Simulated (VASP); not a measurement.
Here is a VASP 6.6.1 calculation.

INCAR

```
SYSTEM = Cu3Pd
  PREC = Accurate
  ENCUT = 520
  EDIFF = 1E-6
  ISMEAR = -1
  SIGMA = 0.05
  LREAL = .FALSE.
  LASPH = .TRUE.
  NELM = 80
  ALGO = Normal
  ISIF = 2
  LWAVE = .FALSE.
  LCHARG = .FALSE.
  GGA = PS
  NBANDS = 30
```

Contents of KPOINTS:

```
regular mesh
0
G
  11 11 11
  0 0 0
```

The input POSCAR:

```
Cu3Pd
1.0
    3.6600300000      0.0000000000      0.0000000000
    0.0000000000      3.6600300000      0.0000000000
    0.0000000000      0.0000000000      3.6590000000
Cu Pd
3 1
Direct
    0.0000000000      0.5000000000      0.5000000000
    0.5000000000      0.0000000000      0.5000000000
    0.5000000000      0.5000000000      0.0000000000
    0.0000000000      0.0000000000      0.0000000000
```

Potentials or basis: VASP PAW PBE potentials, release 64 (Cu, Pd).

The run is started by

```bash
$ cat potpaw_PBE.64/Cu/POTCAR potpaw_PBE.64/Pd/POTCAR > POTCAR
$ mpirun -np 1 vasp_std > vasp.out
```

Problem. Predict the pressure.

Solution. -0.3 GPa.

Problem. Estimate the band gap on the k mesh.

Solution. Zero (an odd number of electrons rules out a gap without spin polarisation).

Caveat: the cell differs from its parent crystal (equal xx and yy strain of -1 %); the PAW data sets were made with another functional, which shifts forces and pressure a little.

Cost: the PBEsol single point behind this (4 atoms in its input) needed 5.4 min of wall time on one MPI rank of Intel Xeon 8259CL. The host was shared, so the time is rough.
